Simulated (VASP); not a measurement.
# SbPd (P6_3/mmc) in VASP: further runs

The runs below take SbPd through single point, relaxation of cell and atoms, with LDA.

Everything below comes from runs of VASP 6.6.1. Logs are shortened: lines on timing, memory, paths and dates and some standing lists are left out, and cuts for length are marked.

## 1. The cell of the first run

Symmetry: P6_3/mmc, No. 194, hexagonal system. The conventional cell has a = 4.057 Å, b = 4.057 Å, c = 5.528 Å, α = 90.00°, β = 90.00°, γ = 120.00°. Within 3.7 Å of Sb (site symmetry -6m2) lie 6 Pd at 2.72 Å and 6 Sb at 3.62 Å. Within 3.6 Å of Pd (site symmetry -3m) lie 6 Sb at 2.72 Å and 2 Pd at 2.76 Å.

## 2. Single point, LDA

INCAR reads:

```
SYSTEM = SbPd
PREC     = Accurate       ! precision mode
ENCUT    = 520            ! plane-wave cutoff, eV
EDIFF    = 1E-6           ! SCF threshold, eV
ISMEAR   = -1             ! smearing method
SIGMA    = 0.05           ! smearing width, eV
LREAL    = .FALSE.        ! projectors in reciprocal space
LASPH    = .TRUE.         ! aspherical terms in the spheres
NELM     = 60             ! most SCF steps
ALGO     = Normal         ! electronic algorithm
ISIF     = 2              ! what is computed and relaxed
LWAVE    = .FALSE.        ! write WAVECAR
LCHARG   = .FALSE.        ! write CHGCAR
GGA      = CA             ! functional
NBANDS   = 23             ! bands
```

KPOINTS reads:

```
regular mesh
0
G
  11 11 7
  0 0 0
```

POSCAR reads:

```
SbPd
1.0
    4.0574308594     -0.0000000285      0.0000000000
   -2.0287154050      3.5138382126      0.0000000000
    0.0000000000      0.0000000000      5.5283132321
Sb Pd
2 2
Direct
    0.3333333333      0.6666666667      0.2500000000
    0.6666666667      0.3333333333      0.7500000000
    0.0000000000      0.0000000000      0.0000000000
    0.0000000000      0.0000000000      0.5000000000
```

Potentials or basis: VASP PAW LDA potentials, release 64 (Sb, Pd).

Run with:

```bash
$ cat potpaw_LDA.64/Sb/POTCAR potpaw_LDA.64/Pd/POTCAR > POTCAR
$ mpirun -np 1 vasp_std > vasp.out
```

OUTCAR:

```text
SYSTEM = SbPd
   PREC = Accurate
   ENCUT = 520
   EDIFF = 1E-6
   ISMEAR = -1
   LREAL = .FALSE.
   LASPH = .TRUE.
   NELM = 60
   ISIF = 2
   GGA = CA

 ion  position               nearest neighbor table
   1  0.333  0.667  0.250-   3 2.72   4 2.72   3 2.72   4 2.72   3 2.72   4 2.72   2 3.62   2 3.62
                             2 3.62   2 3.62   2 3.62   2 3.62
   2  0.667  0.333  0.750-   3 2.72   4 2.72   3 2.72   4 2.72   3 2.72   4 2.72   1 3.62   1 3.62
                             1 3.62   1 3.62   1 3.62   1 3.62
   3  0.000  0.000  0.000-   1 2.72   2 2.72   2 2.72   1 2.72   2 2.72   1 2.72   4 2.76   4 2.76

   4  0.000  0.000  0.500-   1 2.72   2 2.72   2 2.72   1 2.72   2 2.72   1 2.72   3 2.76   3 2.76

  LATTYP: Found a hexagonal cell.
 ALAT       =     4.0574308594
 C/A-ratio  =     1.3625156962

  Lattice vectors:

 A1 = (   4.0574308594,  -0.0000000285,   0.0000000000)
 A2 = (  -2.0287154050,   3.5138382126,   0.0000000000)
 A3 = (   0.0000000000,   0.0000000000,   5.5283132321)

Analysis of symmetry for initial positions (statically):
=====================================================================
 Subroutine PRICEL returns:
 Original cell was already a primitive cell.

 Routine SETGRP: Setting up the symmetry group for a
 hexagonal supercell.

 Subroutine GETGRP returns: Found 24 space group operations
 (whereof 12 operations were pure point group operations)
 out of a pool of 24 trial point group operations.

The static configuration has the point symmetry D_3d.
 The point group associated with its full space group is D_6h.

Analysis of symmetry for dynamics (positions and initial velocities):
=====================================================================
 Subroutine PRICEL returns:
 Original cell was already a primitive cell.

 Routine SETGRP: Setting up the symmetry group for a
 hexagonal supercell.

 Subroutine GETGRP returns: Found 24 space group operations
 (whereof 12 operations were pure point group operations)
 out of a pool of 24 trial point group operations.

The dynamic configuration has the point symmetry D_3d.
 The point group associated with its full space group is D_6h.

 Subroutine INISYM returns: Found 24 space group operations
 (whereof 12 operations are pure point group operations),
 and found     1 'primitive' translations

----------------------------------------------------------------------------------------

                                     Primitive cell

  volume of cell :      78.8180

  direct lattice vectors                    reciprocal lattice vectors
     4.057430859 -0.000000029  0.000000000     0.246461379  0.142294541  0.000000000
    -2.028715405  3.513838213  0.000000000     0.000000002  0.284589086  0.000000000
     0.000000000  0.000000000  5.528313232     0.000000000  0.000000000  0.180887001

  length of vectors
     4.057430859  4.057430859  5.528313232     0.284589086  0.284589086  0.180887001

  position of ions in fractional coordinates (direct lattice)
     0.333333333  0.666666667  0.250000000
     0.666666667  0.333333333  0.750000000
     0.000000000  0.000000000  0.000000000
     0.000000000  0.000000000  0.500000000

  ion indices of the primitive-cell ions
   primitive index   ion index
                 1           1
                 2           2
                 3           3
                 4           4

----------------------------------------------------------------------------------------

 KPOINTS: regular mesh

Automatic generation of k-mesh.
 Grid dimensions read from file:
 generate k-points for:   11   11    7

 Generating k-lattice:

  Cartesian coordinates                     Fractional coordinates (reciprocal lattice)
     0.022405580  0.012935867  0.000000000     0.090909091  0.000000000  0.000000000
     0.000000000  0.025871735  0.000000000    -0.000000000  0.090909091  0.000000000
     0.000000000  0.000000000  0.025841000     0.000000000  0.000000000  0.142857143

  Length of vectors
     0.025871735  0.025871735  0.025841000

  Shift w.r.t. Gamma in fractional coordinates (k-lattice)
     0.000000000  0.000000000  0.000000000

 Subroutine IBZKPT returns following result:
 ===========================================

 Found     64 irreducible k-points:

 Following reciprocal coordinates:
            Coordinates               Weight
  0.000000  0.000000  0.000000      1.000000
  0.090909  0.000000  0.000000      6.000000
  0.181818  0.000000  0.000000      6.000000
  0.272727  0.000000  0.000000      6.000000
  0.363636  0.000000  0.000000      6.000000
  0.454545  0.000000  0.000000      6.000000
[... 16 lines left out ...]
  0.090909  0.090909  0.142857     12.000000
  0.181818  0.090909  0.142857     24.000000
 [... further k-points ...]
   k-points           NKPTS =     64   k-points in BZ     NKDIM =     64   number of bands    NBANDS=     23
   number of dos      NEDOS =    301   number of ions     NIONS =      4
   total plane-waves  NPLWV =  37800
   dimension x,y,z NGX =    30 NGY =   30 NGZ =   42
   dimension x,y,z NGXF=    60 NGYF=   60 NGZF=   84
   ions per type =               2   2
   NGX,Y,Z   is equivalent  to a cutoff of  12.29, 12.29, 12.63 a.u.
   NGXF,Y,Z  is equivalent  to a cutoff of  24.58, 24.58, 25.26 a.u.
 SYSTEM =  SbPd
   PREC   = accura    normal or accurate (medium, high low for compatibility)
   ISTART =      0    job   : 0-new  1-cont  2-samecut
   ICHARG =      2    charge: 1-file 2-atom 10-const
   ISPIN  =      1    spin polarized calculation?
   LNONCOLLINEAR =      F non collinear calculations
   LSORBIT =      F    spin-orbit coupling
   LASPH  =      T    aspherical Exc in radial PAW
   ENCUT  =  520.0 eV  38.22 Ry    6.18 a.u.   7.54  7.54 10.28*2*pi/ulx,y,z
   NELM   =     60;   NELMIN=  2; NELMDL= -5     # of ELM steps
   EDIFF  = 0.1E-05   stopping-criterion for ELM
   LREAL  =      F    real-space projection
   EDIFFG = 0.1E-04   stopping-criterion for IOM
   NSW    =      0    number of steps for IOM
   IBRION =     -1    ionic relax: 0-MD 1-quasi-New 2-CG
   NFREE  =      0    steps in history (QN), initial steepest desc. (CG)
   ISIF   =      2    stress and relaxation
   ISYM   =      2    0-nonsym 1-usesym 2-fastsym
   POTIM  = 0.5000    time-step for ionic-motion
   TEBEG  =    0.0;   TEEND  =   0.0 temperature during run
   PSTRESS=    0.0 pullay stress
   NELECT =      30.0000    total number of electrons
   NUPDOWN=      -1.0000    fix difference up-down
   EMIN   =  10.00;   EMAX   =-10.00  energy-range for DOS
   EFERMI =   0.00;   METHOD = LEGACY
   ISMEAR =    -1;   SIGMA  =   0.05  broadening in eV -4-tet -1-fermi 0-gaus
   EFERMI_NEDOS =   21; number of points for ismear=-14 and -15
   IALGO  =     38    algorithm
   IMIX   =      4    mixing-type and parameters
     AMIX     =   0.40;   BMIX     =  1.00
     AMIX_MAG =   1.60;   BMIX_MAG =  1.00
  volume/ion in A,a.u.               =      19.70       132.97
  Fermi-wavevector in a.u.,A,eV,Ry     =   1.186424  2.242017 19.151600  1.407603
  Thomas-Fermi vector in A             =   2.322597
   LORBIT       =      0    0 simple, 1 ext, 2 COOP (PROOUT), +10 PAW based schemes
   GGA     = CA    functional components
   LHFCALC =     F    Hartree Fock is set to
   AEXX    =    0.0000 exact exchange contribution
   IVDW    =     0    specifies the selected vdW correction
   LEPSILON=     F    determine dielectric tensor
   LRPA    =     F    only Hartree local field effects (RPA)
 non-spin polarized calculation
  energy-cutoff  :      520.00
  volume of cell :       78.82
 maximum number of plane-waves:      2151
 NGX is ok and might be reduce to    30
   NGX = 15   NGY = 15   NGZ = 21

 number of electron      30.0000007 magnetization

 Free energy of the ion-electron system (eV)
  ---------------------------------------------------
  ext. energy  EPLUGINS =         0.00000000
  ---------------------------------------------------
  free energy    TOTEN  =       -24.50785793 eV

  energy without entropy =      -24.48781717  energy(sigma->0) =      -24.49783755

 E-fermi :   9.8104     XC(G=0): -11.6666

 val. band max:        9.8054998202   @ k =   0.4545   0.0000   0.4286
 cond. band min:       9.8129932006   @ k =   0.1818   0.0000   0.1429
 fundamental gap:      0.0074933804
 Fermi energy:         9.8103748311

 k-point     1 :       0.0000    0.0000    0.0000
  band No.  band energies     occupation
      1      -2.5300      2.00000
      2       0.9702      2.00000
      3       3.4965      2.00000
      4       4.3727      2.00000
      5       4.3727      2.00000
      6       4.8266      2.00000
[... 15 lines left out ...]
     22      15.7119      0.00000
     23      18.3708      0.00000

 k-point     2 :       0.0909    0.0000    0.0000
  band No.  band energies     occupation
      1      -2.4329      2.00000
      2       0.8996      2.00000
      3       3.6125      2.00000
      4       4.4008      2.00000
      5       4.5041      2.00000
      6       4.8156      2.00000
[... 15 lines left out ...]
     22      16.1373      0.00000
     23      17.4996      0.00000

 k-point     3 :       0.1818    0.0000    0.0000
  band No.  band energies     occupation
      1      -2.1481      2.00000
      2       0.7212      2.00000
      3       3.9494      2.00000
      4       4.4658      2.00000
      5       4.7522      2.00000
      6       4.8420      2.00000
[... 15 lines left out ...]
     22      16.9886      0.00000
     23      17.0145      0.00000
[... 495 lines left out ...]
 k-point    23 :       0.0909    0.0909    0.1429
  band No.  band energies     occupation
      1      -2.1477      2.00000
      2       0.4852      2.00000
      3       3.9533      2.00000
      4       4.5118      2.00000
      5       4.8954      2.00000
      6       5.0180      2.00000
[... 15 lines left out ...]
     22      16.8595      0.00000
     23      17.0328      0.00000

 k-point    24 :       0.1818    0.0909    0.1429
  band No.  band energies     occupation
      1      -1.7863      2.00000
      2       0.3995      2.00000
      3       4.1384      2.00000
      4       4.5305      2.00000
      5       4.7819      2.00000
      6       5.2213      2.00000
[... 15 lines left out ...]
     22      16.7552      0.00000
     23      17.4075      0.00000

 [... further k-points ...]
[... 5 lines left out ...]
  --------------------------------------------------------------------------------------
  -------------------------------------------------------------------------------------
  Total        0.0654330      0.0654330      0.0564383      0.0000000     -0.0000000     -0.0000000
  in kB        1.3300924      1.3300924      1.1472532      0.0000000     -0.0000000     -0.0000000
  external PRESSURE =       1.2691460 kB  Pullay stress =       0.0000000 kB

 VOLUME and BASIS-vectors are now :
 -----------------------------------------------------------------------------
  energy-cutoff  :      520.00
  volume of cell :       78.82
      direct lattice vectors                 reciprocal lattice vectors
     4.057430859 -0.000000029  0.000000000     0.246461379  0.142294541  0.000000000
    -2.028715405  3.513838213  0.000000000     0.000000002  0.284589086  0.000000000
     0.000000000  0.000000000  5.528313232     0.000000000  0.000000000  0.180887001

 POSITION                                       TOTAL-FORCE (eV/Angst)
 -----------------------------------------------------------------------------------
      0.00000      2.34256      1.38208        -0.000000     -0.000000      0.000000
      2.02872      1.17128      4.14623         0.000000      0.000000      0.000000
      0.00000      0.00000      0.00000         0.000000      0.000000      0.000000
      0.00000      0.00000      2.76416         0.000000      0.000000      0.000000
 -----------------------------------------------------------------------------------
    total drift:                               -0.000000      0.000000     -0.000000

  FREE ENERGIE OF THE ION-ELECTRON SYSTEM (eV)
  ---------------------------------------------------
  free  energy   TOTEN  =       -24.5078579333 eV

  energy  without entropy=      -24.4878171669  energy(sigma->0) =      -24.49783755
```

Wall time 49 s (1 thread of AMD EPYC 9R45 (Zen 5), shared host); peak memory 0.2 GiB.

What came out:

- Free energy: -24.5079 eV
- Pressure: 0.1 GPa
- Band gap on the k mesh: zero (bands 15 and 16 overlap by 3.54 eV)

Levels at points of the mesh, in eV from the Fermi level:
```
           k point  band 13  band 14  band 15  band 16  band 17  band 18
(0.00, 0.00, 0.00)    -0.04     0.54     0.54     2.69     3.07     3.23
```

Caveat: spin-orbit coupling is left out, which moves the levels of the heavy elements.

## 3. Relaxation of cell and atoms, LDA

This run uses another cell than the first one, of 20.65 Å³/atom.

INCAR reads:

```
ALGO = Normal ; EDIFF = 1E-7
EDIFFG = -0.01 ; ENCUT = 600
GGA = CA ; IBRION = 2
ISIF = 3 ; ISMEAR = -1
LASPH = True ; LCHARG = False
LREAL = False ; LWAVE = False
NELM = 80 ; NSW = 80
PREC = Accurate ; SIGMA = 0.05
```

KPOINTS reads:

```
k-points
0
Gamma
  11 11 7
```

POSCAR reads:

```
SbPd
1.0
    4.1115731000      0.0000000000      0.0000000000
   -2.0557865000      3.5607267000      0.0000000000
    0.0000000000      0.0000000000      5.6410813000
Sb Pd
2 2
Direct
    0.3333333300      0.6666666700      0.2500000000
    0.6666666700      0.3333333300      0.7500000000
    0.0000000000      0.0000000000      0.0000000000
    0.0000000000      0.0000000000      0.5000000000
```

Potentials or basis: VASP PAW LDA potentials, release 64 (Sb, Pd).

Run with:

```bash
$ cat potpaw_LDA.64/Sb/POTCAR potpaw_LDA.64/Pd/POTCAR > POTCAR
$ mpirun -np 1 vasp_std > vasp.out
```

It took 4.3 min on 1 thread of AMD EPYC 9R45 (Zen 5), shared host; peak memory 0.25 GiB.

The run converged. Its results:

| Property | Result |
| --- | --- |
| Free energy | -24.5087 eV |
| Relaxed volume | 19.71 Å³/atom |
| Relaxed cell | a = 4.058 Å, b = 4.058 Å, c = 5.528 Å, α = 90.00°, β = 90.00°, γ = 120.00° |
| Space group after relaxing (to 0.1 Å) | P6_3/mmc (No. 194) |
| Energy gained by relaxing | 16.1 meV/atom |
| Ionic steps | 6 |
| Pressure after relaxing | 0.1 GPa |
| Band gap on the k mesh | zero (bands 15 and 16 overlap by 3.53 eV) |

The path:
```tsv
step	energy change (eV)	largest force (eV/Å)	pressure (GPa)	volume (Å³)
1	0.0000	0.0000	-5.30	82.59
2	0.0364	0.0000	8.13	74.69
3	-0.0641	0.0000	-0.06	78.93
4	-0.0641	0.0000	0.05	78.86
5	-0.0644	0.0000	0.06	78.86
6	-0.0645	0.0000	0.05	78.86
```

Final structure:
```
Sb Pd
1.0
     4.05850    0.00000    0.00000
    -2.02925    3.51476    0.00000
     0.00000    0.00000    5.52826
Sb Pd
2 2
Cartesian
  0.0000 2.3432 1.3821
  2.0292 1.1716 4.1462
  4.0585 0.0000 0.0000
  0.0000 0.0000 2.7641
```

Levels at points of the mesh, in eV from the Fermi level:
```
           k point  band 12  band 13  band 14  band 15  band 16  band 17  band 18  band 19
(0.00, 0.00, 0.00)    -2.40    -0.04     0.54     0.54     2.69     3.07     3.23     3.23
```

Caveat: spin-orbit coupling is left out, which moves the levels of the heavy elements.
